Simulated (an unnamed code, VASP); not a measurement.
# Cross-check of RbCdF3 (Pm-3m) between VASP and the unnamed code, part 2 of 2

One calculation is typed for both programs; each brings its own data sets. How far apart do they land? The cell is taken from a series of runs on this material, whose earlier steps may have relaxed, scaled, displaced or heated it; both programs get it as it stands.

VASP 6.6.1 and the unnamed code.

So far: The structure; the unnamed code: relaxation of cell and atoms, PBEsol; VASP: relaxation of cell and atoms, PBEsol.

## (3) VASP: relaxation of cell and atoms, PBEsol (continued)

Level of this step: PBEsol; plane waves and PAW (Rb_sv, Cd, F) (VASP).

Numbers of over 12 decimals in the logs are rounded to 6 here.

From OUTCAR (step 3):

```text
ion  position               nearest neighbor table
   1  0.000  0.000  0.000-   3 3.13   4 3.13   5 3.13   3 3.13   4 3.13   3 3.13   5 3.13   3 3.13
                             4 3.13   5 3.13   4 3.13   5 3.13   2 3.83   2 3.83   2 3.83   2 3.83
   2  0.500  0.500  0.500-   3 2.21   4 2.21   5 2.21   5 2.21   4 2.21   3 2.21   1 3.83   1 3.83
                             1 3.83   1 3.83   1 3.83   1 3.83   1 3.83   1 3.83
   3  0.000  0.500  0.500-   2 2.21   2 2.21   1 3.13   1 3.13   1 3.13   1 3.13
   4  0.500  0.000  0.500-   2 2.21   2 2.21   1 3.13   1 3.13   1 3.13   1 3.13
   5  0.500  0.500  0.000-   2 2.21   2 2.21   1 3.13   1 3.13   1 3.13   1 3.13

  LATTYP: Found a simple cubic cell.
 ALAT       =     4.4249810000

 Subroutine GETGRP returns: Found 48 space group operations
 (whereof 48 operations were pure point group operations)

The static configuration has the point symmetry O_h .

 Found     20 irreducible k-points:

   k-points           NKPTS =     20   k-points in BZ     NKDIM =     20   number of bands    NBANDS=     27

   dimension x,y,z NGX =    36 NGY =   36 NGZ =   36
   dimension x,y,z NGXF=    72 NGYF=   72 NGZF=   72

   ENCUT  =  600.0 eV  44.10 Ry    6.64 a.u.   8.84  8.84  8.84*2*pi/ulx,y,z

   NELECT =      42.0000    total number of electrons

 k-points in reciprocal lattice and weights: Automatic mesh
   0.00000000  0.00000000  0.00000000       0.005
   0.16666667  0.00000000  0.00000000       0.028
   0.33333333  0.00000000  0.00000000       0.028
   0.50000000  0.00000000  0.00000000       0.014
   0.16666667  0.16666667  0.00000000       0.056
   0.33333333  0.16666667  0.00000000       0.111
   0.50000000  0.16666667  0.00000000       0.056
   0.33333333  0.33333333  0.00000000       0.056
   0.50000000  0.33333333  0.00000000       0.056
[...]
0.50000000  0.50000000  0.33333333       0.028
   0.50000000  0.50000000  0.50000000       0.005

 average (electrostatic) potential at core
       1 -37.4583       2 -39.5956       3 -78.3123       4 -78.3123       5 -78.3123

 E-fermi :  -0.0074

 k-point     1 :       0.0000    0.0000    0.0000
  band No.  band energies     occupation
    ...
     17      -3.2070      2.00000
     18      -3.2070      2.00000
     19      -3.0717      2.00000
     20      -3.0717      2.00000
     21      -3.0717      2.00000
     22       1.5034      0.00000
     23       6.5371      0.00000
     24       6.5371      0.00000
     25       7.3908      0.00000
     26       9.1532      0.00000
    ...

 k-point     2 :       0.1667    0.0000    0.0000
  band No.  band energies     occupation
    ...
     17      -3.1973      2.00000
     18      -3.1973      2.00000
     19      -3.1748      2.00000
     20      -3.0656      2.00000
     21      -3.0656      2.00000
     22       1.9847      0.00000
     23       6.6690      0.00000
     24       6.7271      0.00000
     25       7.5407      0.00000
     26       8.9475      0.00000
    ...

 k-point     3 :       0.3333    0.0000    0.0000
  band No.  band energies     occupation
    ...
     17      -3.2699      2.00000
     18      -3.2073      2.00000
     19      -3.2073      2.00000
     20      -3.0183      2.00000
     21      -3.0183      2.00000
     22       3.1471      0.00000
     23       6.2359      0.00000
     24       7.1368      0.00000
     25       8.6025      0.00000
     26       8.6684      0.00000
    ...

  Total       -0.0079293     -0.0079293     -0.0079293     -0.0000000      0.0000000     -0.0000000
  in kB       -0.1470816     -0.1470816     -0.1470816     -0.0000000      0.0000000     -0.0000000
  external PRESSURE =      -0.1470816 kB  Pullay stress =       0.0000000 kB

  energy-cutoff  :      600.00
  volume of cell :       86.37
      direct lattice vectors                 reciprocal lattice vectors
     4.420409549  0.000000000 -0.000000000     0.226223382 -0.000000000 -0.000000000
     0.000000000  4.420409549 -0.000000000     0.000000000  0.226223382  0.000000000
     0.000000000  0.000000000  4.420409549     0.000000000  0.000000000  0.226223382

 POSITION                                       TOTAL-FORCE (eV/Angst)
 -----------------------------------------------------------------------------------
      0.00000      0.00000      0.00000        -0.000000      0.000000      0.000000
      2.21020      2.21020      2.21020         0.000000      0.000000      0.000000
      0.00000      2.21020      2.21020         0.000000      0.000000      0.000000
      2.21020      0.00000      2.21020         0.000000      0.000000      0.000000
      2.21020      2.21020     -0.00000        -0.000000      0.000000      0.000000
 -----------------------------------------------------------------------------------
    total drift:                                0.000000      0.000000      0.000000

  FREE ENERGIE OF THE ION-ELECTRON SYSTEM (eV)
  ---------------------------------------------------
  free  energy   TOTEN  =       -20.1854962458 eV

  energy  without entropy=      -20.1854962458  energy(sigma->0) =      -20.18549625

 reached required accuracy - stopping structural energy minimisation

 total charge
# of ion       s       p       d       tot
------------------------------------------
    1        1.933   5.355   0.016   7.304
    2        0.269   0.241   9.700  10.210
    3        1.727   4.330   0.000   6.057
    4        1.727   4.330   0.000   6.057
    5        1.727   4.330   0.000   6.057
--------------------------------------------------
tot          7.384  18.585   9.716  35.685

[... 3 further parts left out ...]
```

CONTCAR:

```
RbCdF3
   1.00000000000000
     4.4204095494154831    0.0000000000000000   -0.0000000000000000
     0.0000000000000000    4.4204095494154831   -0.0000000000000000
     0.0000000000000000    0.0000000000000000    4.4204095494154831
  Rb              Cd              F
     1     1     3
Direct
     0.0000000000000000    0.0000000000000000    0.0000000000000000
     0.5000000000000000    0.5000000000000000    0.5000000000000000
     0.0000000000000000    0.5000000000000000    0.5000000000000000
     0.5000000000000000    0.0000000000000000    0.5000000000000000
     0.5000000000000000    0.5000000000000000    0.0000000000000000
```

## (4) Side by side

Known differences besides the potentials themselves: fixed occupations in the unnamed code, narrow Gaussian smearing in VASP; the data sets hold 50 valence electrons in the unnamed code (on its PAW soft_1 files) and 42 in VASP; the cutoff is 420 eV in the unnamed code and 600 eV in VASP; the unnamed code makes its cores anew for this functional, VASP keeps those of its PBE data sets; the unnamed code adds a Pulay correction to the stress that steers its cell, VASP none. Total energies have different zeros and are not compared.

Compared:

| quantity | unnamed code | VASP | difference |
| --- | --- | --- | --- |
| volume (Å³) | 85.83 | 86.37 | -0.63 % |
| edge a after relaxation, in the typed setting (Å) | 4.411 | 4.420 | -0.21 % |

## (5) Summary of results

| Item | Value |
| --- | --- |
| difference in volume (relaxation of cell and atoms, PBEsol) | -0.63 % |

The difference in volume is -0.63 % (relaxation of cell and atoms, PBEsol), within the 1.2 % picked in this series as the mark of a large difference, as far as the stopping tolerances let one tell. The data sets hold unlike numbers of valence electrons (50 in the unnamed code and 42 in VASP), so part of the differences may come from the potentials. Such differences can come from data sets, numerical settings and the points named under the comparisons, not from the functional's error against experiment.

Run times and hardware (cell relaxation, PBEsol, RbCdF3, 5 atoms, k-mesh 6×6×6), on shared hosts:

| program | cutoff | hardware | wall time |
| --- | --- | --- | --- |
| VASP | 600 eV | 2 MPI ranks of Intel Xeon Platinum 8375C at 2.90GHz (Ice Lake) | not given |
| unnamed code | 420 eV | 4 threads of Arm Neoverse V2 | 3.9 s |

[Lines on the potential files, build, host, timing and source positions are cut from VASP's logs without a mark.]

[Logs are printed without paths, hosts, clocks, repeated set-up lines and the standing remarks that a program may print on its own settings, such as how far it seeks lower states.]

[Hosts, paths, dates, database ids (printed as entryN), source tags and the programs' standing remarks are cut or masked in the printed files.]

[VASP runs that did not converge can be left out without a line of their own.]
